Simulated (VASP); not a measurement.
# TiAs (P6_3/mmc) in VASP: single point with PBE

Aim: the single point of TiAs with PBE.

Program: VASP 6.6.1. These are calculated values, not measurements. Logs are shortened: lines on timing, memory, paths and dates and some standing lists are left out, and cuts for length are marked.

## Step 1: The structure

Symmetry: P6_3/mmc, No. 194, hexagonal system. The conventional cell has a = 3.644 Å, b = 3.644 Å, c = 12.043 Å, α = 90.00°, β = 90.00°, γ = 120.00°. Ti (site symmetry 3m) is surrounded by 6 As at 2.54 to 2.64 Å. Around As (site symmetry -3m) lie 6 Ti at 2.54 Å. As (site symmetry -6m2) is surrounded by 6 Ti at 2.64 Å.

The cell is a database's computed one.

## Step 2: Single point, PBE

INCAR reads:

```
SYSTEM = TiAs
  PREC = Accurate
  ENCUT = 520
  EDIFF = 1E-6
  ISMEAR = 0
  SIGMA = 0.1
  LREAL = .FALSE.
  LASPH = .TRUE.
  NELM = 100
  ALGO = Normal
  ISIF = 2
  LWAVE = .FALSE.
  LCHARG = .FALSE.
  GGA = PE
  NBANDS = 44
```

KPOINTS reads:

```
Automatic mesh
0
G
  6 6 2
  0 0 0
```

POSCAR reads:

```
TiAs
1.0
    3.6444535300      0.0000000000      0.0000000000
   -1.8222267600      3.1561892000      0.0000000000
    0.0000000000      0.0000000000     12.0434799200
Ti As
4 4
Direct
    0.3333333400      0.6666666900      0.1174929600
    0.6666666900      0.3333333400      0.6174929700
    0.6666666900      0.3333333400      0.8825070300
    0.3333333400      0.6666666900      0.3825070300
    0.0000000000      0.0000000000      0.0000000000
    0.0000000000      0.0000000000      0.5000000000
    0.3333333400      0.6666666900      0.7500000000
    0.6666666900      0.3333333400      0.2500000000
```

Potentials or basis: VASP PAW PBE potentials, release 64 (Ti_sv, As).

Run with:

```bash
$ cat potpaw_PBE.64/Ti_sv/POTCAR potpaw_PBE.64/As/POTCAR > POTCAR
$ mpirun -np 1 vasp_std > vasp.out
```

OUTCAR:

```text
SYSTEM = TiAs
   PREC = Accurate
   ENCUT = 520
   EDIFF = 1E-6
   ISMEAR = 0
   LREAL = .FALSE.
   LASPH = .TRUE.
   NELM = 100
   ISIF = 2
   GGA = PE

 ion  position               nearest neighbor table
   1  0.333  0.667  0.117-   5 2.54   5 2.54   5 2.54   8 2.64   8 2.64   8 2.64
   2  0.667  0.333  0.617-   6 2.54   6 2.54   6 2.54   7 2.64   7 2.64   7 2.64
   3  0.667  0.333  0.883-   5 2.54   5 2.54   5 2.54   7 2.64   7 2.64   7 2.64
   4  0.333  0.667  0.383-   6 2.54   6 2.54   6 2.54   8 2.64   8 2.64   8 2.64
   5  0.000  0.000  0.000-   1 2.54   1 2.54   3 2.54   1 2.54   3 2.54   3 2.54
   6  0.000  0.000  0.500-   2 2.54   2 2.54   4 2.54   4 2.54   4 2.54   2 2.54
   7  0.333  0.667  0.750-   2 2.64   3 2.64   2 2.64   3 2.64   2 2.64   3 2.64
   8  0.667  0.333  0.250-   4 2.64   4 2.64   1 2.64   1 2.64   4 2.64   1 2.64

  LATTYP: Found a hexagonal cell.
 ALAT       =     3.6444535300
 C/A-ratio  =     3.3046051543

  Lattice vectors:

 A1 = (   3.6444535300,   0.0000000000,   0.0000000000)
 A2 = (  -1.8222267600,   3.1561892000,   0.0000000000)
 A3 = (   0.0000000000,   0.0000000000,  12.0434799200)

Analysis of symmetry for initial positions (statically):
=====================================================================
 Subroutine PRICEL returns:
 Original cell was already a primitive cell.

 Routine SETGRP: Setting up the symmetry group for a
 hexagonal supercell.

 Subroutine GETGRP returns: Found 24 space group operations
 (whereof 12 operations were pure point group operations)
 out of a pool of 24 trial point group operations.

The static configuration has the point symmetry D_3d.
 The point group associated with its full space group is D_6h.

Analysis of symmetry for dynamics (positions and initial velocities):
=====================================================================
 Subroutine PRICEL returns:
 Original cell was already a primitive cell.

 Routine SETGRP: Setting up the symmetry group for a
 hexagonal supercell.

 Subroutine GETGRP returns: Found 24 space group operations
 (whereof 12 operations were pure point group operations)
 out of a pool of 24 trial point group operations.

The dynamic configuration has the point symmetry D_3d.
 The point group associated with its full space group is D_6h.

 Subroutine INISYM returns: Found 24 space group operations
 (whereof 12 operations are pure point group operations),
 and found     1 'primitive' translations

----------------------------------------------------------------------------------------

                                     Primitive cell

  volume of cell :     138.5311

  direct lattice vectors                    reciprocal lattice vectors
     3.644453530  0.000000000  0.000000000     0.274389560  0.158418893  0.000000000
    -1.822226760  3.156189200  0.000000000     0.000000000  0.316837787  0.000000000
     0.000000000  0.000000000 12.043479920     0.000000000  0.000000000  0.083032480

  length of vectors
     3.644453530  3.644453406 12.043479920     0.316837776  0.316837787  0.083032480

  position of ions in fractional coordinates (direct lattice)
     0.333333340  0.666666690  0.117492960
     0.666666690  0.333333340  0.617492970
     0.666666690  0.333333340  0.882507030
     0.333333340  0.666666690  0.382507030
     0.000000000  0.000000000  0.000000000
     0.000000000  0.000000000  0.500000000
     0.333333340  0.666666690  0.750000000
     0.666666690  0.333333340  0.250000000

  ion indices of the primitive-cell ions
   primitive index   ion index
                 1           1
                 2           2
                 3           3
                 4           4
                 5           5
                 6           6
                 7           7
                 8           8

----------------------------------------------------------------------------------------

 KPOINTS: Automatic mesh

Automatic generation of k-mesh.
 Grid dimensions read from file:
 generate k-points for:    6    6    2

 Generating k-lattice:

  Cartesian coordinates                     Fractional coordinates (reciprocal lattice)
     0.045731593  0.026403149  0.000000000     0.166666667  0.000000000  0.000000000
     0.000000000  0.052806298  0.000000000     0.000000000  0.166666667  0.000000000
     0.000000000  0.000000000  0.041516240     0.000000000  0.000000000  0.500000000

  Length of vectors
     0.052806296  0.052806298  0.041516240

  Shift w.r.t. Gamma in fractional coordinates (k-lattice)
     0.000000000  0.000000000  0.000000000

 Subroutine IBZKPT returns following result:
 ===========================================

 Found     14 irreducible k-points:

 Following reciprocal coordinates:
            Coordinates               Weight
  0.000000  0.000000  0.000000      1.000000
  0.166667 -0.000000  0.000000      6.000000
  0.333333 -0.000000  0.000000      6.000000
  0.500000 -0.000000  0.000000      3.000000
  0.166667  0.166667  0.000000      6.000000
  0.333333  0.166667  0.000000     12.000000
  0.333333  0.333333  0.000000      2.000000
  0.000000  0.000000  0.500000      1.000000
  0.166667 -0.000000  0.500000      6.000000
  0.333333 -0.000000  0.500000      6.000000
  0.500000 -0.000000  0.500000      3.000000
  0.166667  0.166667  0.500000      6.000000
  0.333333  0.166667  0.500000     12.000000
  0.333333  0.333333  0.500000      2.000000
   k-points           NKPTS =     14   k-points in BZ     NKDIM =     14   number of bands    NBANDS=     44
   number of dos      NEDOS =    301   number of ions     NIONS =      8
   total plane-waves  NPLWV =  70560
   dimension x,y,z NGX =    28 NGY =   28 NGZ =   90
   dimension x,y,z NGXF=    56 NGYF=   56 NGZF=  180
   ions per type =               4   4
   NGX,Y,Z   is equivalent  to a cutoff of  12.77, 12.77, 12.42 a.u.
   NGXF,Y,Z  is equivalent  to a cutoff of  25.55, 25.55, 24.85 a.u.
 SYSTEM =  TiAs
   PREC   = accura    normal or accurate (medium, high low for compatibility)
   ISTART =      0    job   : 0-new  1-cont  2-samecut
   ICHARG =      2    charge: 1-file 2-atom 10-const
   ISPIN  =      1    spin polarized calculation?
   LNONCOLLINEAR =      F non collinear calculations
   LSORBIT =      F    spin-orbit coupling
   LASPH  =      T    aspherical Exc in radial PAW
   ENCUT  =  520.0 eV  38.22 Ry    6.18 a.u.   6.78  6.78 22.39*2*pi/ulx,y,z
   NELM   =    100;   NELMIN=  2; NELMDL= -5     # of ELM steps
   EDIFF  = 0.1E-05   stopping-criterion for ELM
   LREAL  =      F    real-space projection
   EDIFFG = 0.1E-04   stopping-criterion for IOM
   NSW    =      0    number of steps for IOM
   IBRION =     -1    ionic relax: 0-MD 1-quasi-New 2-CG
   NFREE  =      0    steps in history (QN), initial steepest desc. (CG)
   ISIF   =      2    stress and relaxation
   ISYM   =      2    0-nonsym 1-usesym 2-fastsym
   POTIM  = 0.5000    time-step for ionic-motion
   TEBEG  =    0.0;   TEEND  =   0.0 temperature during run
   PSTRESS=    0.0 pullay stress
   NELECT =      68.0000    total number of electrons
   NUPDOWN=      -1.0000    fix difference up-down
   EMIN   =  10.00;   EMAX   =-10.00  energy-range for DOS
   EFERMI =   0.00;   METHOD = LEGACY
   ISMEAR =     0;   SIGMA  =   0.10  broadening in eV -4-tet -1-fermi 0-gaus
   EFERMI_NEDOS =   21; number of points for ismear=-14 and -15
   IALGO  =     38    algorithm
   IMIX   =      4    mixing-type and parameters
     AMIX     =   0.40;   BMIX     =  1.00
     AMIX_MAG =   1.60;   BMIX_MAG =  1.00
  volume/ion in A,a.u.               =      17.32       116.86
  Fermi-wavevector in a.u.,A,eV,Ry     =   1.291404  2.440399 22.690752  1.667723
  Thomas-Fermi vector in A             =   2.423176
   LORBIT       =      0    0 simple, 1 ext, 2 COOP (PROOUT), +10 PAW based schemes
   GGA     = PE    functional components
   LHFCALC =     F    Hartree Fock is set to
   AEXX    =    0.0000 exact exchange contribution
   IVDW    =     0    specifies the selected vdW correction
   LEPSILON=     F    determine dielectric tensor
   LRPA    =     F    only Hartree local field effects (RPA)
 non-spin polarized calculation
 Gauss-broadening in eV      SIGMA  =   0.10
  energy-cutoff  :      520.00
  volume of cell :      138.53
 maximum number of plane-waves:      3750
 NGX is ok and might be reduce to    28
   NGX = 13   NGY = 13   NGZ = 45

 number of electron      67.9999997 magnetization

 Free energy of the ion-electron system (eV)
  ---------------------------------------------------
  ext. energy  EPLUGINS =         0.00000000
  ---------------------------------------------------
  free energy    TOTEN  =       -57.43154402 eV

  energy without entropy =      -57.41411700  energy(sigma->0) =      -57.42283051

 E-fermi :   7.9118     XC(G=0): -11.2113

 val. band max:        7.9002547590   @ k =   0.1667   0.1667   0.0000
 cond. band min:       7.9126147034   @ k =   0.3333   0.3333   0.0000
 fundamental gap:      0.0123599445
 Fermi energy:         7.9117703903

 k-point     1 :       0.0000    0.0000    0.0000
  band No.  band energies     occupation
      1     -49.4647      2.00000
      2     -49.4586      2.00000
      3     -49.4579      2.00000
      4     -49.4517      2.00000
      5     -25.7693      2.00000
      6     -25.7439      2.00000
[... 36 lines left out ...]
     43       9.0644      0.00000
     44       9.0750      0.00000

 k-point     2 :       0.1667   -0.0000    0.0000
  band No.  band energies     occupation
      1     -49.4630      2.00000
      2     -49.4576      2.00000
      3     -49.4562      2.00000
      4     -49.4508      2.00000
      5     -25.7690      2.00000
      6     -25.7623      2.00000
[... 556 lines left out ...]
 k-point    14 :       0.3333    0.3333    0.5000
  band No.  band energies     occupation
      1     -49.4556      2.00000
      2     -49.4556      2.00000
      3     -49.4489      2.00000
      4     -49.4489      2.00000
      5     -25.7990      2.00000
      6     -25.7990      2.00000
[... 36 lines left out ...]
     43       9.6325      0.00000
     44       9.6326      0.00000

------------------------ aborting loop because EDIFF is reached ----------------------------------------

  FORCE on cell =-STRESS in cart. coord.  units (eV):
  Direction    XX          YY          ZZ          XY          YZ          ZX
  --------------------------------------------------------------------------------------
  -------------------------------------------------------------------------------------
  Total        0.8270818      0.8270817      1.1475708      0.0000000      0.0000000      0.0000000
  in kB        9.5655865      9.5655857     13.2721917      0.0000000      0.0000000      0.0000000
  external PRESSURE =      10.8011213 kB  Pullay stress =       0.0000000 kB

 VOLUME and BASIS-vectors are now :
 -----------------------------------------------------------------------------
  energy-cutoff  :      520.00
  volume of cell :      138.53
      direct lattice vectors                 reciprocal lattice vectors
     3.644453530  0.000000000  0.000000000     0.274389560  0.158418893  0.000000000
    -1.822226760  3.156189200  0.000000000     0.000000000  0.316837787  0.000000000
     0.000000000  0.000000000 12.043479920     0.000000000  0.000000000  0.083032480

 POSITION                                       TOTAL-FORCE (eV/Angst)
 -----------------------------------------------------------------------------------
     -0.00000      2.10413      1.41502         0.000000      0.000000     -0.039732
      1.82223      1.05206      7.43676        -0.000000     -0.000000     -0.039732
      1.82223      1.05206     10.62846        -0.000000     -0.000000      0.039732
     -0.00000      2.10413      4.60672         0.000000      0.000000      0.039732
      0.00000      0.00000      0.00000        -0.000000     -0.000000      0.000000
      0.00000      0.00000      6.02174        -0.000000     -0.000000      0.000000
     -0.00000      2.10413      9.03261        -0.000000     -0.000000      0.000000
      1.82223      1.05206      3.01087        -0.000000     -0.000000     -0.000000
 -----------------------------------------------------------------------------------
    total drift:                               -0.000111     -0.000207     -0.000091

  FREE ENERGIE OF THE ION-ELECTRON SYSTEM (eV)
  ---------------------------------------------------
  free  energy   TOTEN  =       -57.4315440225 eV

  energy  without entropy=      -57.4141170026  energy(sigma->0) =      -57.42283051
```

Run time: 63 s. Hardware: 1 thread of Intel Xeon 6975P-C (Granite Rapids), shared host; peak memory 0.27 GiB.

Results:

```
Free energy            : -57.4315 eV
Pressure               : 1.1 GPa
Largest force          : 0.040 eV/Å
Band gap on the k mesh : none (metal or under the smearing width)
```

Forces on the atoms (eV/Å):
```
Ti   0.000  0.000 -0.040
Ti   0.000  0.000 -0.040
Ti   0.000  0.000  0.040
Ti   0.000  0.000  0.040
As   0.000  0.000  0.000
As   0.000  0.000  0.000
As   0.000  0.000  0.000
As   0.000  0.000  0.000
```
